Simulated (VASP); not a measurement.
# LiInPt (P-6m2) in VASP: notebook

LiInPt is run at these levels: PBEsol; tasks: single point, relaxation of shape and atoms at fixed volume.

Program: VASP 6.6.1. These are calculated values, not measurements. Logs are shortened: lines on timing, memory, paths and dates and some standing lists are left out, and cuts for length are marked.

## 1. The cell of the first run

It takes space group P-6m2 (No. 187, hexagonal). Conventional cell: a = 4.467 Å, b = 4.467 Å, c = 2.885 Å, α = 90.00°, β = 90.00°, γ = 120.00°. Within 3.4 Å of Li (site symmetry -6m2) lie 3 Pt at 2.58 Å and 2 Li at 2.88 Å and 6 In at 2.96 Å. In (site symmetry -6m2) has 2 In at 2.88 Å and 6 Pt at 2.96 Å and 6 Li at 2.96 Å within 3.8 Å. Pt (site symmetry -6m2) has 3 Li at 2.58 Å and 2 Pt at 2.88 Å and 6 In at 2.96 Å within 3.4 Å.

## 2. Single point, PBEsol

INCAR

```
SYSTEM = LiInPt
PREC     = Accurate       ! precision mode
ENCUT    = 750            ! plane-wave cutoff, eV
EDIFF    = 1E-6           ! SCF threshold, eV
ISMEAR   = -1             ! smearing method
SIGMA    = 0.05           ! smearing width, eV
LREAL    = .False.        ! projectors in reciprocal space
LASPH    = .True.         ! aspherical terms in the spheres
NELM     = 120            ! most SCF steps
ALGO     = Normal         ! electronic algorithm
ISIF     = 2              ! what is computed and relaxed
LWAVE    = .False.        ! write WAVECAR
LCHARG   = .False.        ! write CHGCAR
GGA      = PS             ! functional
NBANDS   = 20             ! bands
GGA_COMPAT= .False.
```

KPOINTS

```
Automatic mesh
0
Gamma
  9 9 12
  0 0 0
```

POSCAR

```
LiInPt
1.0
    4.4674876125      0.0000000000      0.0000000000
   -2.2337438063      3.8689577636      0.0000000000
    0.0000000000      0.0000000000      2.8845581184
Li In Pt
1 1 1
Direct
    0.0000000000      0.0000000000      0.0000000000
    0.3333333333      0.6666666667      0.5000000000
    0.6666666667      0.3333333333      0.0000000000
```

Potentials or basis: VASP PAW PBE potentials, release 64 (Li_sv, In_d, Pt).

Started as:

```console
$ cat potpaw_PBE.64/Li_sv/POTCAR potpaw_PBE.64/In_d/POTCAR potpaw_PBE.64/Pt/POTCAR > POTCAR
$ mpirun -np 1 vasp_std > vasp.out
```

OUTCAR:

```text
SYSTEM = LiInPt
   PREC = Accurate
   ENCUT = 750
   EDIFF = 1E-6
   ISMEAR = -1
   LREAL = .False.
   LASPH = .True.
   NELM = 120
   ISIF = 2
   GGA = PS

 ion  position               nearest neighbor table
   1  0.000  0.000  0.000-   3 2.58   3 2.58   3 2.58   2 2.96   2 2.96   2 2.96   2 2.96   2 2.96
                             2 2.96
   2  0.333  0.667  0.500-   3 2.96   3 2.96   1 2.96   1 2.96   3 2.96   3 2.96   1 2.96   1 2.96
                             1 2.96   1 2.96   3 2.96   3 2.96
   3  0.667  0.333  0.000-   1 2.58   1 2.58   1 2.58   2 2.96   2 2.96   2 2.96   2 2.96   2 2.96
                             2 2.96

  LATTYP: Found a hexagonal cell.
 ALAT       =     4.4674876125
 C/A-ratio  =     0.6456779220

  Lattice vectors:

 A1 = (   4.4674876125,   0.0000000000,   0.0000000000)
 A2 = (  -2.2337438063,   3.8689577636,   0.0000000000)
 A3 = (   0.0000000000,   0.0000000000,   2.8845581184)

Analysis of symmetry for initial positions (statically):
=====================================================================
 Subroutine PRICEL returns:
 Original cell was already a primitive cell.

 Routine SETGRP: Setting up the symmetry group for a
 hexagonal supercell.

 Subroutine GETGRP returns: Found 12 space group operations
 (whereof 12 operations were pure point group operations)
 out of a pool of 24 trial point group operations.

The static configuration has the point symmetry D_3h.

Analysis of symmetry for dynamics (positions and initial velocities):
=====================================================================
 Subroutine PRICEL returns:
 Original cell was already a primitive cell.

 Routine SETGRP: Setting up the symmetry group for a
 hexagonal supercell.

 Subroutine GETGRP returns: Found 12 space group operations
 (whereof 12 operations were pure point group operations)
 out of a pool of 24 trial point group operations.

The dynamic configuration has the point symmetry D_3h.

 Subroutine INISYM returns: Found 12 space group operations
 (whereof 12 operations are pure point group operations),
 and found     1 'primitive' translations

----------------------------------------------------------------------------------------

                                     Primitive cell

  volume of cell :      49.8582

  direct lattice vectors                    reciprocal lattice vectors
     4.467487613  0.000000000  0.000000000     0.223839457  0.129233771  0.000000000
    -2.233743806  3.868957764  0.000000000     0.000000000  0.258467541  0.000000000
     0.000000000  0.000000000  2.884558118     0.000000000  0.000000000  0.346673549

  length of vectors
     4.467487613  4.467487613  2.884558118     0.258467541  0.258467541  0.346673549

  position of ions in fractional coordinates (direct lattice)
     0.000000000  0.000000000  0.000000000
     0.333333333  0.666666667  0.500000000
     0.666666667  0.333333333  0.000000000

  ion indices of the primitive-cell ions
   primitive index   ion index
                 1           1
                 2           2
                 3           3

----------------------------------------------------------------------------------------

 KPOINTS: Automatic mesh

Automatic generation of k-mesh.
 Grid dimensions read from file:
 generate k-points for:    9    9   12

 Generating k-lattice:

  Cartesian coordinates                     Fractional coordinates (reciprocal lattice)
     0.024871051  0.014359308  0.000000000     0.111111111  0.000000000  0.000000000
     0.000000000  0.028718616  0.000000000     0.000000000  0.111111111  0.000000000
     0.000000000  0.000000000  0.028889462     0.000000000  0.000000000  0.083333333

  Length of vectors
     0.028718616  0.028718616  0.028889462

  Shift w.r.t. Gamma in fractional coordinates (k-lattice)
     0.000000000  0.000000000  0.000000000

 Subroutine IBZKPT returns following result:
 ===========================================

 Found     84 irreducible k-points:

 Following reciprocal coordinates:
            Coordinates               Weight
  0.000000  0.000000  0.000000      1.000000
  0.111111 -0.000000  0.000000      6.000000
  0.222222 -0.000000  0.000000      6.000000
  0.333333 -0.000000  0.000000      6.000000
  0.444444 -0.000000  0.000000      6.000000
  0.111111  0.111111  0.000000      6.000000
[... 16 lines left out ...]
  0.333333  0.222222  0.083333     24.000000
  0.333333  0.333333  0.083333      4.000000
 [... further k-points ...]
   k-points           NKPTS =     84   k-points in BZ     NKDIM =     84   number of bands    NBANDS=     20
   number of dos      NEDOS =    301   number of ions     NIONS =      3
   total plane-waves  NPLWV =  44800
   dimension x,y,z NGX =    40 NGY =   40 NGZ =   28
   dimension x,y,z NGXF=    80 NGYF=   80 NGZF=   56
   ions per type =               1   1   1
   NGX,Y,Z   is equivalent  to a cutoff of  14.88, 14.88, 16.14 a.u.
[... 88 lines left out ...]
     20      22.4833      0.00000

 k-point     3 :       0.2222   -0.0000    0.0000
  band No.  band energies     occupation
      1     -37.3627      2.00000
      2      -7.2004      2.00000
      3      -6.6606      2.00000
      4      -6.6385      2.00000
      5      -6.4595      2.00000
      6      -6.4584      2.00000
[... 12 lines left out ...]
     19      16.9351      0.00000
     20      22.0943      0.00000

 k-point     4 :       0.3333   -0.0000    0.0000
  band No.  band energies     occupation
      1     -37.3625      2.00000
      2      -7.1967      2.00000
      3      -6.6691      2.00000
      4      -6.6292      2.00000
      5      -6.4608      2.00000
      6      -6.4588      2.00000
[... 12 lines left out ...]
     19      18.7475      0.00000
     20      21.4752      0.00000

 k-point     5 :       0.4444   -0.0000    0.0000
  band No.  band energies     occupation
      1     -37.3624      2.00000
      2      -7.1943      2.00000
      3      -6.6745      2.00000
      4      -6.6231      2.00000
      5      -6.4616      2.00000
      6      -6.4591      2.00000
[... 12 lines left out ...]
     19      19.3846      0.00000
     20      20.0818      0.00000

 k-point     6 :       0.1111    0.1111    0.0000
  band No.  band energies     occupation
      1     -37.3628      2.00000
      2      -7.2015      2.00000
      3      -6.6576      2.00000
      4      -6.6417      2.00000
      5      -6.4595      2.00000
      6      -6.4580      2.00000
[... 12 lines left out ...]
     19      16.7433      0.00000
     20      22.2057      0.00000

 k-point     7 :       0.2222    0.1111    0.0000
  band No.  band energies     occupation
      1     -37.3626      2.00000
      2      -7.1979      2.00000
      3      -6.6640      2.00000
      4      -6.6347      2.00000
      5      -6.4612      2.00000
      6      -6.4579      2.00000
[... 12 lines left out ...]
     19      17.8886      0.00000
     20      21.6286      0.00000
[... 277 lines left out ...]
 k-point    20 :       0.3333    0.1111    0.0833
  band No.  band energies     occupation
      1     -37.3616      2.00000
      2      -7.1331      2.00000
      3      -6.6639      2.00000
      4      -6.6249      2.00000
      5      -6.4930      2.00000
      6      -6.4899      2.00000
[... 12 lines left out ...]
     19      19.1122      0.00000
     20      19.8472      0.00000

 k-point    21 :       0.4444    0.1111    0.0833
  band No.  band energies     occupation
      1     -37.3615      2.00000
      2      -7.1318      2.00000
      3      -6.6657      2.00000
      4      -6.6223      2.00000
      5      -6.4936      2.00000
      6      -6.4899      2.00000
[... 12 lines left out ...]
     19      19.2008      0.00000
     20      19.6952      0.00000

 k-point    22 :       0.2222    0.2222    0.0833
  band No.  band energies     occupation
      1     -37.3616      2.00000
      2      -7.1332      2.00000
      3      -6.6588      2.00000
      4      -6.6303      2.00000
      5      -6.4936      2.00000
      6      -6.4892      2.00000
[... 12 lines left out ...]
     19      19.0475      0.00000
     20      19.8761      0.00000

 k-point    23 :       0.3333    0.2222    0.0833
  band No.  band energies     occupation
      1     -37.3615      2.00000
      2      -7.1312      2.00000
      3      -6.6566      2.00000
      4      -6.6316      2.00000
      5      -6.4948      2.00000
      6      -6.4888      2.00000
[... 12 lines left out ...]
     19      19.4021      0.00000
     20      19.6165      0.00000

 k-point    24 :       0.3333    0.3333    0.0833
  band No.  band energies     occupation
      1     -37.3615      2.00000
      2      -7.1304      2.00000
      3      -6.6464      2.00000
      4      -6.6417      2.00000
      5      -6.4956      2.00000
      6      -6.4883      2.00000
[... 12 lines left out ...]
     19      19.5981      0.00000
     20      19.8347      0.00000

 [... further k-points ...]

------------------------ aborting loop because EDIFF is reached ----------------------------------------

  FORCE on cell =-STRESS in cart. coord.  units (eV):
  Direction    XX          YY          ZZ          XY          YZ          ZX
  --------------------------------------------------------------------------------------
  -------------------------------------------------------------------------------------
  Total       -1.6245541     -1.6245541     -1.6472747      0.0000000     -0.0000000      0.0000000
  in kB      -52.2045207    -52.2045207    -52.9346409      0.0000000     -0.0000000      0.0000000
  external PRESSURE =     -52.4478941 kB  Pullay stress =       0.0000000 kB

 VOLUME and BASIS-vectors are now :
 -----------------------------------------------------------------------------
  energy-cutoff  :      750.00
  volume of cell :       49.86
      direct lattice vectors                 reciprocal lattice vectors
     4.467487613  0.000000000  0.000000000     0.223839457  0.129233771  0.000000000
    -2.233743806  3.868957764  0.000000000     0.000000000  0.258467541  0.000000000
     0.000000000  0.000000000  2.884558118     0.000000000  0.000000000  0.346673549

 POSITION                                       TOTAL-FORCE (eV/Angst)
 -----------------------------------------------------------------------------------
      0.00000      0.00000      0.00000        -0.000000      0.000000      0.000000
     -0.00000      2.57931      1.44228        -0.000000      0.000000      0.000000
      2.23374      1.28965      0.00000         0.000000      0.000000      0.000000
 -----------------------------------------------------------------------------------
    total drift:                               -0.000000      0.000000     -0.000000

  FREE ENERGIE OF THE ION-ELECTRON SYSTEM (eV)
  ---------------------------------------------------
  free  energy   TOTEN  =       -13.4382775911 eV

  energy  without entropy=      -13.4311436665  energy(sigma->0) =      -13.43471063
```

Run time: 3.6 min. Hardware: 1 thread of Oxide Virtual Turin-like, shared host; peak memory 0.29 GiB.

What came out:

- Free energy: -13.4383 eV
- Pressure: -5.2 GPa
- Band gap on the k mesh: zero (bands 13 and 14 overlap by 4.48 eV)

Levels at points of the mesh, in eV from the Fermi level:
| k point | band 11 | band 12 | band 13 | band 14 | band 15 | band 16 |
| --- | --- | --- | --- | --- | --- | --- |
| (0.00, 0.00, 0.00) | -1.54 | -1.54 | 2.06 | 2.06 | 2.74 | 4.40 |
| (0.00, 0.00, 0.50) | -2.74 | -2.74 | 0.77 | 5.10 | 5.10 | 6.13 |

Caveat: the cell stands under tension; the PAW data sets were made with another functional, which shifts forces and pressure a little; spin-orbit coupling is left out, which moves the levels of the heavy elements.

## 3. Relaxation of shape and atoms at fixed volume, PBEsol

This run uses another cell than the first one, of 9.97 Å³/atom.

INCAR

```
SYSTEM = LiInPt
PREC = Accurate ; ENCUT = 750
EDIFF = 1E-7 ; ISMEAR = -1
SIGMA = 0.05 ; LREAL = .False.
LASPH = .True. ; NELM = 120
ALGO = Normal ; ISIF = 4
LWAVE = .False. ; LCHARG = .False.
GGA = PS ; IBRION = 2
NSW = 50 ; EDIFFG = -0.01
GGA_COMPAT = .False. ; NELMIN = 4
```

KPOINTS is that of step 2.

POSCAR

```
LiInPt
1.0
    3.7447017307      0.0000000000      0.0000000000
   -1.8723508654      3.2430068284      0.0000000000
    0.0000000000      0.0000000000      2.4633311292
Li In Pt
1 1 1
Direct
    0.0000000000      0.0000000000      0.0000000000
    0.3333333333      0.6666666667      0.5000000000
    0.6666666667      0.3333333333      0.0000000000
```

Potentials or basis: VASP PAW PBE potentials, release 64 (Li_sv, In_d, Pt).

Started as:

```console
$ cat potpaw_PBE.64/Li_sv/POTCAR potpaw_PBE.64/In_d/POTCAR potpaw_PBE.64/Pt/POTCAR > POTCAR
$ mpirun -np 1 vasp_std > vasp.out
```

It took 5.1 min on 1 thread of Oxide Virtual Turin-like, shared host; peak memory 0.22 GiB.

It converged, with:

| Property | Result |
| --- | --- |
| Free energy | -8.0440 eV |
| Energy gained by relaxing | 18.7 meV/atom |
| Ionic steps | 3 |
| Pressure after relaxing | 156.4 GPa |
| Band gap on the k mesh | zero (bands 13 and 14 overlap by 6.88 eV) |

The path:
| step | energy change (eV) | largest force (eV/Å) | pressure (GPa) | volume (Å³) |
| --- | --- | --- | --- | --- |
| 1 | 0.0000 | 0.0000 | 158.74 | 29.91 |
| 2 | 0.0022 | 0.0000 | 155.06 | 29.91 |
| 3 | -0.0560 | 0.0000 | 156.39 | 29.91 |

Final structure:
```yaml
crystal:
  lattice:
    - [3.69978, 0.00000, 0.00000]
    - [-1.84989, 3.20410, 0.00000]
    - [0.00000, 0.00000, 2.52351]
  atoms:
    - { symbol: Li, position: [0.00000, 0.00000, 0.00000] }
    - { symbol: In, position: [0.33333, 0.66667, 0.50000] }
    - { symbol: Pt, position: [0.66667, 0.33333, 0.00000] }
```

Levels at points of the mesh, in eV from the Fermi level:
| k point | band 11 | band 12 | band 13 | band 14 | band 15 | band 16 |
| --- | --- | --- | --- | --- | --- | --- |
| (0.00, 0.00, 0.00) | -2.89 | -2.89 | 3.24 | 3.24 | 6.71 | 7.13 |
| (0.00, 0.00, 0.50) | -4.87 | -4.87 | 1.69 | 6.08 | 6.08 | 7.26 |

Caveat: the PAW data sets were made with another functional, which shifts forces and pressure a little; spin-orbit coupling is left out, which moves the levels of the heavy elements.

## 4. Relaxation of shape and atoms at fixed volume, PBEsol

This run uses another cell than the first one, of 12.46 Å³/atom.

INCAR

```
ALGO = Normal
EDIFF = 1E-7
EDIFFG = -0.01
ENCUT = 750
GGA = PS
GGA_COMPAT = F
IBRION = 2
ISIF = 4
ISMEAR = -1
LASPH = T
LCHARG = F
LREAL = F
LWAVE = F
NELM = 120
NELMIN = 4
NSW = 50
PREC = Accurate
SIGMA = 0.05
```

KPOINTS

```
k-points
0
Gamma
  9 9 12
```

POSCAR

```
LiInPt
1.0
    4.0338576562      0.0000000000      0.0000000000
   -2.0169288281      3.4934232056      0.0000000000
    0.0000000000      0.0000000000      2.6535430188
Li In Pt
1 1 1
Direct
    0.0000000000      0.0000000000      0.0000000000
    0.3333333333      0.6666666667      0.5000000000
    0.6666666667      0.3333333333      0.0000000000
```

Started as:

```console
$ cat potpaw_PBE.64/Li_sv/POTCAR potpaw_PBE.64/In_d/POTCAR potpaw_PBE.64/Pt/POTCAR > POTCAR
$ mpirun -np 1 vasp_std > vasp.out
```

Run time: 4.8 min. Hardware: 1 thread of Oxide Virtual Turin-like, shared host; peak memory 0.23 GiB.

The run converged. Its results:

```yaml
Free_energy: -12.3428 eV
Energy_gained_by_relaxing: 1.2 meV/atom
Ionic_steps: 3
Pressure_after_relaxing: 46.5 GPa
Band_gap_on_the_k_mesh: zero (bands 13 and 14 overlap by 6.05 eV)
```

The path:
```
step  energy change (eV)  largest force (eV/Å)  pressure (GPa)  volume (Å³)
   1              0.0000                0.0000           46.83        37.39
   2             -0.0028                0.0000           46.42        37.39
   3             -0.0036                0.0000           46.50        37.39
```

Final structure:
```
Li In Pt
1.0
     4.01920    0.00000    0.00000
    -2.00960    3.48073    0.00000
     0.00000    0.00000    2.67294
Li In Pt
1 1 1
Direct
  0.00000 0.00000 0.00000
  0.33333 0.66667 0.50000
  0.66667 0.33333 0.00000
```

Levels at points of the mesh, in eV from the Fermi level:
| k point | band 10 | band 11 | band 12 | band 13 | band 14 | band 15 | band 16 | band 17 |
| --- | --- | --- | --- | --- | --- | --- | --- | --- |
| (0.00, 0.00, 0.00) | -5.75 | -2.14 | -2.14 | 2.59 | 2.59 | 5.07 | 5.77 | 5.77 |
| (0.00, 0.00, 0.50) | -5.00 | -3.80 | -3.80 | 1.27 | 5.77 | 5.77 | 7.07 | 7.32 |

Caveat: the PAW data sets were made with another functional, which shifts forces and pressure a little; spin-orbit coupling is left out, which moves the levels of the heavy elements.

## 5. Overview

```csv
task,cell,gap on the mesh (eV),pressure (GPa)
single point,"a = 4.467, b = 4.467, c = 2.885 Å, angles 90.0, 90.0, 120.0°, 3 atoms",none,-5.2
relaxation of shape and atoms at fixed volume,"relaxed from a = 3.745, b = 3.745, c = 2.463 Å, angles 90.0, 90.0, 120.0°, 3 atoms",none,156.4
relaxation of shape and atoms at fixed volume,"relaxed from a = 4.034, b = 4.034, c = 2.654 Å, angles 90.0, 90.0, 120.0°, 3 atoms",none,46.5
```

Alike in all rows: level PBEsol; potentials or basis VASP PAW PBE potentials, release 64 (Li_sv, In_d, Pt); no spin polarisation; k mesh 9 × 9 × 12; cutoff (eV) 750; smearing fermi-dirac 0.05 eV.

Caveats: the PAW data sets were made with another functional, which shifts forces and pressure a little; spin-orbit coupling is left out, which moves the levels of the heavy elements; the cell stands under tension (at least some runs).

Absolute energies hang on the potentials; compare differences alone.
